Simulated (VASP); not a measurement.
# ZnIn2O4 (Fd-3m) in VASP: a series of runs

The runs below take ZnIn2O4 through single point, with PBEsol.

Everything below comes from runs of VASP 6.6.1. Logs are shortened: lines on timing, memory, paths and dates and some standing lists are left out, and cuts for length are marked.

### 1 The cell of the first run

Symmetry: Fd-3m, No. 227, cubic system. Conventional cell: a = 9.055 Å, b = 9.055 Å, c = 9.055 Å, α = 90.00°, β = 90.00°, γ = 90.00°. Within 2.7 Å of Zn (site symmetry -43m) lie 4 O at 2.06 Å. Within 2.9 Å of In (site symmetry -3m) lie 6 O at 2.21 Å. Within 2.7 Å of O (site symmetry 3m) lie 1 Zn at 2.06 Å and 3 In at 2.21 Å.

### 2 Single point, PBEsol

File INCAR:

```
SYSTEM = ZnIn2O4
PREC = Accurate ; ENCUT = 600
EDIFF = 1E-6 ; ISMEAR = 0
SIGMA = 0.1 ; LREAL = .False.
LASPH = .True. ; NELM = 120
ALGO = Normal ; ISIF = 2
LWAVE = .False. ; LCHARG = .True.
GGA = PS ; LELF = .True.
LVHAR = .True. ; NBANDS = 75
GGA_COMPAT = .False.
```

File KPOINTS:

```
Automatic mesh
0
Gamma
  4 4 4
  0 0 0
```

File POSCAR:

```
ZnIn2O4
1.0
    0.0000000000      4.5275800000      4.5275800000
    4.5275800000      0.0000000000      4.5275800000
    4.5275800000      4.5275800000      0.0000000000
Zn In O
2 4 8
Direct
    0.2500000000      0.2500000000      0.2500000000
    0.0000000000      0.0000000000      0.0000000000
    0.6250000000      0.6250000000      0.1250000000
    0.6250000000      0.1250000000      0.6250000000
    0.1250000000      0.6250000000      0.6250000000
    0.6250000000      0.6250000000      0.6250000000
    0.3811050000      0.3811050000      0.3811050000
    0.8566850000      0.3811050000      0.3811050000
    0.3811050000      0.8566850000      0.3811050000
    0.3811050000      0.3811050000      0.8566850000
    0.8688950000      0.8688950000      0.3933150000
    0.8688950000      0.3933150000      0.8688950000
    0.8688950000      0.8688950000      0.8688950000
    0.3933150000      0.8688950000      0.8688950000
```

Potentials or basis: VASP PAW PBE potentials, release 64 (Zn, In_d, O).

Launch:

```console
cat potpaw_PBE.64/Zn/POTCAR potpaw_PBE.64/In_d/POTCAR potpaw_PBE.64/O/POTCAR > POTCAR
mpirun -np 1 vasp_std > vasp.out
```

OUTCAR:

```text
SYSTEM = ZnIn2O4
   PREC = Accurate
   ENCUT = 600
   EDIFF = 1E-6
   ISMEAR = 0
   LREAL = .False.
   LASPH = .True.
   NELM = 120
   ISIF = 2
   GGA = PS

 ion  position               nearest neighbor table
   1  0.250  0.250  0.250-   7 2.06   8 2.06   9 2.06  10 2.06
   2  0.000  0.000  0.000-  13 2.06  12 2.06  11 2.06  14 2.06
   3  0.625  0.625  0.125-   8 2.21   9 2.21  12 2.21  14 2.21  13 2.21   7 2.21   6 3.20   4 3.20
                             5 3.20   6 3.20   4 3.20   5 3.20
   4  0.625  0.125  0.625-   8 2.21  10 2.21  11 2.21  14 2.21  13 2.21   7 2.21   6 3.20   3 3.20
                             3 3.20   5 3.20   6 3.20   5 3.20
   5  0.125  0.625  0.625-   9 2.21  10 2.21  11 2.21  12 2.21   7 2.21  13 2.21   6 3.20   3 3.20
                             4 3.20   3 3.20   4 3.20   6 3.20
   6  0.625  0.625  0.625-   8 2.21   9 2.21  12 2.21  14 2.21  10 2.21  11 2.21   3 3.20   4 3.20
                             5 3.20   3 3.20   4 3.20   5 3.20
   7  0.381  0.381  0.381-   1 2.06   3 2.21   4 2.21   5 2.21
   8  0.857  0.381  0.381-   1 2.06   3 2.21   4 2.21   6 2.21
   9  0.381  0.857  0.381-   1 2.06   3 2.21   5 2.21   6 2.21
  10  0.381  0.381  0.857-   1 2.06   4 2.21   5 2.21   6 2.21
  11  0.869  0.869  0.393-   2 2.06   4 2.21   5 2.21   6 2.21
  12  0.869  0.393  0.869-   2 2.06   3 2.21   5 2.21   6 2.21
  13  0.869  0.869  0.869-   2 2.06   3 2.21   4 2.21   5 2.21
  14  0.393  0.869  0.869-   2 2.06   3 2.21   4 2.21   6 2.21

  LATTYP: Found a face centered cubic cell.
 ALAT       =     9.0551600000

  Lattice vectors:

 A1 = (   0.0000000000,   4.5275800000,   4.5275800000)
 A2 = (   4.5275800000,   0.0000000000,   4.5275800000)
 A3 = (   4.5275800000,   4.5275800000,   0.0000000000)

Analysis of symmetry for initial positions (statically):
=====================================================================
 Subroutine PRICEL returns:
 Original cell was already a primitive cell.

 Routine SETGRP: Setting up the symmetry group for a
 face centered cubic supercell.

 Subroutine GETGRP returns: Found 48 space group operations
 (whereof 24 operations were pure point group operations)
 out of a pool of 48 trial point group operations.

The static configuration has the point symmetry T_d .
 The point group associated with its full space group is O_h .

Analysis of symmetry for dynamics (positions and initial velocities):
=====================================================================
 Subroutine PRICEL returns:
 Original cell was already a primitive cell.

 Routine SETGRP: Setting up the symmetry group for a
 face centered cubic supercell.

 Subroutine GETGRP returns: Found 48 space group operations
 (whereof 24 operations were pure point group operations)
[... 131 lines left out ...]
  volume/ion in A,a.u.               =      13.26        89.47
  Fermi-wavevector in a.u.,A,eV,Ry     =   1.431109  2.704403 27.865709  2.048072
  Thomas-Fermi vector in A             =   2.550881
   LORBIT       =      0    0 simple, 1 ext, 2 COOP (PROOUT), +10 PAW based schemes
   GGA     = PS    functional components
   LHFCALC =     F    Hartree Fock is set to
   AEXX    =    0.0000 exact exchange contribution
   IVDW    =     0    specifies the selected vdW correction
   LEPSILON=     F    determine dielectric tensor
   LRPA    =     F    only Hartree local field effects (RPA)
 non-spin polarized calculation
 Gauss-broadening in eV      SIGMA  =   0.10
  energy-cutoff  :      600.00
  volume of cell :      185.62
 maximum number of plane-waves:      6230
 NGX is ok and might be reduce to    54
   NGX = 25   NGY = 25   NGZ = 25

 number of electron     123.9999957 magnetization

 Free energy of the ion-electron system (eV)
  ---------------------------------------------------
  ext. energy  EPLUGINS =         0.00000000
  ---------------------------------------------------
  free energy    TOTEN  =       -78.49879694 eV

  energy without entropy =      -78.49879694  energy(sigma->0) =      -78.49879694

 E-fermi :   3.9421     XC(G=0): -11.0275

 val. band max:        3.4330744677   @ k =   0.5000   0.0000   0.0000
 cond. band min:       4.4951822811   @ k =   0.0000   0.0000   0.0000
 fundamental gap:      1.0621078134
 Fermi energy:         3.9421268208

 k-point     1 :       0.0000    0.0000    0.0000
  band No.  band energies     occupation
      1     -13.8853      2.00000
      2     -13.2640      2.00000
      3     -13.2640      2.00000
      4     -13.2640      2.00000
      5     -12.9253      2.00000
      6     -12.7710      2.00000
[... 605 lines left out ...]
     73      12.3431      0.00000
     74      12.3431      0.00000
 [bands above 74 left out]

------------------------ aborting loop because EDIFF is reached ----------------------------------------

  FORCE on cell =-STRESS in cart. coord.  units (eV):
  Direction    XX          YY          ZZ          XY          YZ          ZX
  --------------------------------------------------------------------------------------
  -------------------------------------------------------------------------------------
  Total       -6.7777305     -6.7777305     -6.7777305      0.0000000      0.0000000     -0.0000000
  in kB      -58.5014304    -58.5014304    -58.5014304      0.0000000      0.0000000     -0.0000000
  external PRESSURE =     -58.5014304 kB  Pullay stress =       0.0000000 kB

 VOLUME and BASIS-vectors are now :
 -----------------------------------------------------------------------------
  energy-cutoff  :      600.00
  volume of cell :      185.62
      direct lattice vectors                 reciprocal lattice vectors
     0.000000000  4.527580000  4.527580000    -0.110434272  0.110434272  0.110434272
     4.527580000  0.000000000  4.527580000     0.110434272 -0.110434272  0.110434272
     4.527580000  4.527580000  0.000000000     0.110434272  0.110434272 -0.110434272

 POSITION                                       TOTAL-FORCE (eV/Angst)
 -----------------------------------------------------------------------------------
      2.26379      2.26379      2.26379         0.000000      0.000000      0.000000
      0.00000      0.00000      0.00000         0.000000      0.000000      0.000000
      3.39569      3.39569      5.65948         0.000000      0.000000      0.000000
      3.39569      5.65948      3.39569         0.000000      0.000000      0.000000
      5.65948      3.39569      3.39569         0.000000      0.000000      0.000000
      5.65948      5.65948      5.65948         0.000000      0.000000      0.000000
      3.45097      3.45097      3.45097         0.055778      0.055778      0.055778
      3.45097      5.60419      5.60419         0.055778     -0.055778     -0.055778
      5.60419      3.45097      5.60419        -0.055778      0.055778     -0.055778
      5.60419      5.60419      3.45097        -0.055778     -0.055778      0.055778
      5.71476      5.71476      7.86798         0.055778      0.055778     -0.055778
      5.71476      7.86798      5.71476         0.055778     -0.055778      0.055778
      7.86798      7.86798      7.86798        -0.055778     -0.055778     -0.055778
      7.86798      5.71476      5.71476        -0.055778      0.055778      0.055778
 -----------------------------------------------------------------------------------
    total drift:                               -0.000000     -0.000000      0.000000

  FREE ENERGIE OF THE ION-ELECTRON SYSTEM (eV)
  ---------------------------------------------------
  free  energy   TOTEN  =       -78.4987969422 eV

  energy  without entropy=      -78.4987969422  energy(sigma->0) =      -78.49879694
```

OSZICAR:

```text
N       E                     dE             d eps       ncg     rms          rms(c)
DAV:   1     0.187170558388E+04    0.18717E+04   -0.61805E+04  1216   0.258E+03
DAV:   2     0.359701140122E+03   -0.15120E+04   -0.14466E+04  1200   0.707E+02
DAV:   3    -0.409266366913E+02   -0.40063E+03   -0.38445E+03  1270   0.298E+02
DAV:   4    -0.884286938734E+02   -0.47502E+02   -0.46770E+02  1616   0.105E+02
DAV:   5    -0.897452511199E+02   -0.13166E+01   -0.13082E+01  1480   0.202E+01    0.240E+01
DAV:   6    -0.780043044662E+02    0.11741E+02   -0.40110E+01  2104   0.720E+01    0.166E+01
DAV:   7    -0.786805078179E+02   -0.67620E+00   -0.10360E+01  1304   0.143E+01    0.649E+00
DAV:   8    -0.785437093136E+02    0.13680E+00   -0.94699E-01  1872   0.555E+00    0.348E+00
DAV:   9    -0.785108635905E+02    0.32846E-01   -0.22082E-01  2080   0.610E+00    0.959E-01
DAV:  10    -0.784976065808E+02    0.13257E-01   -0.61704E-02  1880   0.263E+00    0.283E-01
DAV:  11    -0.784985806943E+02   -0.97411E-03   -0.10774E-02  1672   0.643E-01    0.248E-01
DAV:  12    -0.784990036727E+02   -0.42298E-03   -0.10794E-03  1784   0.350E-01    0.149E-01
DAV:  13    -0.784987885728E+02    0.21510E-03   -0.12640E-03  1840   0.297E-01    0.187E-02
DAV:  14    -0.784987961498E+02   -0.75770E-05   -0.12972E-04  1800   0.143E-01    0.112E-02
DAV:  15    -0.784987971423E+02   -0.99249E-06   -0.18409E-05  1296   0.342E-02    0.695E-03
DAV:  16    -0.784987969422E+02    0.20010E-06   -0.20258E-06   968   0.106E-02
   1 F= -.78498797E+02 E0= -.78498797E+02  d E =-.732297E-13
```

stdout:

```text
POSCAR found type information on POSCAR ZnInO
 POSCAR found :  3 types and      14 ions
 scaLAPACK will be used
 -----------------------------------------------------------------------------
|                                                                             |
|                                                                             |
|     You enforced a specific xc type in the INCAR file but a different       |
|     I HOPE YOU KNOW WHAT YOU ARE DOING!                                     |
|                                                                             |
 -----------------------------------------------------------------------------

 LDA part: xc-table for (Slater+PW92), standard interpolation
 POSCAR, INCAR and KPOINTS ok, starting setup
 FFT: planning ... GRIDC
 FFT: planning ... GRID_SOFT
 FFT: planning ... GRID
 WAVECAR not read
 entering main loop
```

It took 4.7 min on 1 thread of Oxide Virtual Turin-like, shared host; peak memory 0.42 GiB.

Results:

| Quantity | Value |
| --- | --- |
| Free energy | -78.4988 eV |
| Pressure | -5.9 GPa |
| Largest force | 0.097 eV/Å |
| Band gap on the k mesh | 1.06 eV (least direct gap 1.07 eV) |

Forces in eV/Å, atoms in the order of the input:
```
Zn   0.000  0.000  0.000
Zn   0.000  0.000  0.000
In   0.000  0.000  0.000
In   0.000  0.000  0.000
In   0.000  0.000  0.000
In   0.000  0.000  0.000
O    0.056  0.056  0.056
O    0.056 -0.056 -0.056
O   -0.056  0.056 -0.056
O   -0.056 -0.056  0.056
O    0.056  0.056 -0.056
O    0.056 -0.056  0.056
O   -0.056 -0.056 -0.056
O   -0.056  0.056  0.056
```

Caveat: the cell stands under tension; the PAW data sets were made with another functional, which shifts forces and pressure a little; spin-orbit coupling is left out, which moves the levels of the heavy elements.

### 3 Single point, PBEsol

File INCAR:

```
SYSTEM = ZnIn2O4
ALGO = Normal
EDIFF = 1E-6
ENCUT = 600
GGA = PS
GGA_COMPAT = .FALSE.
ISIF = 2
ISMEAR = 0
LASPH = .TRUE.
LCHARG = .TRUE.
LELF = .TRUE.
LREAL = .FALSE.
LVHAR = .TRUE.
LWAVE = .FALSE.
NBANDS = 75
NELM = 120
PREC = Accurate
SIGMA = 0.02
```

File KPOINTS:

```
k-points
0
G
  6 6 6
  0 0 0
```

File POSCAR:

```
ZnIn2O4
1.0
    0.0000000000      4.5275800000      4.5275800000
    4.5275800000      0.0000000000      4.5275800000
    4.5275800000      4.5275800000      0.0000000000
Zn In O
2 4 8
Direct
    0.2500000000      0.2500000000      0.2500000000
    0.0000000000      0.0000000000      0.0000000000
    0.6250000000      0.6250000000      0.1250000000
    0.6250000000      0.1250000000      0.6250000000
    0.1250000000      0.6250000000      0.6250000000
    0.6250000000      0.6250000000      0.6250000000
    0.3814983337      0.3814983337      0.3814983337
    0.8555049989      0.3814983337      0.3814983337
    0.3814983337      0.8555049989      0.3814983337
    0.3814983337      0.3814983337      0.8555049989
    0.8685016663      0.8685016663      0.3944950011
    0.8685016663      0.3944950011      0.8685016663
    0.8685016663      0.8685016663      0.8685016663
    0.3944950011      0.8685016663      0.8685016663
```

Potentials or basis: VASP PAW PBE potentials, release 64 (Zn, In_d, O).

Launch:

```console
cat potpaw_PBE.64/Zn/POTCAR potpaw_PBE.64/In_d/POTCAR potpaw_PBE.64/O/POTCAR > POTCAR
mpirun -np 1 vasp_std > vasp.out
```

Wall time 9.1 min (1 thread of Oxide Virtual Turin-like, shared host); peak memory 0.5 GiB.

Results (log left out):

| Item | Value |
| --- | --- |
| Free energy | -78.5031 eV |
| Pressure | -5.6 GPa |
| Largest force | 0.011 eV/Å |
| Band gap on the k mesh | 1.07 eV (least direct gap 1.08 eV) |

Forces in eV/Å, atoms in the order of the input:
```
Zn   0.000  0.000  0.000
Zn   0.000  0.000  0.000
In   0.000  0.000  0.000
In   0.000  0.000  0.000
In   0.000  0.000  0.000
In   0.000  0.000  0.000
O   -0.006 -0.006 -0.006
O   -0.006  0.006  0.006
O    0.006 -0.006  0.006
O    0.006  0.006 -0.006
O   -0.006 -0.006  0.006
O   -0.006  0.006 -0.006
O    0.006  0.006  0.006
O    0.006 -0.006 -0.006
```

Levels at points of the mesh, in eV from the valence-band top:
```csv
k point,band 59,band 60,band 61,band 62,band 63,band 64,band 65,band 66
"(0.00, 0.00, 0.00)",-0.10,-0.10,-0.01,-0.01,1.07,4.47,5.31,5.31
"(0.50, 0.00, 0.00)",-0.39,-0.37,0.00,0.00,3.75,4.06,6.22,6.22
"(0.50, 0.50, 0.00)",-0.33,-0.33,-0.09,-0.09,4.60,4.60,6.18,6.18
```

Caveat: the cell stands under tension; the PAW data sets were made with another functional, which shifts forces and pressure a little; spin-orbit coupling is left out, which moves the levels of the heavy elements.
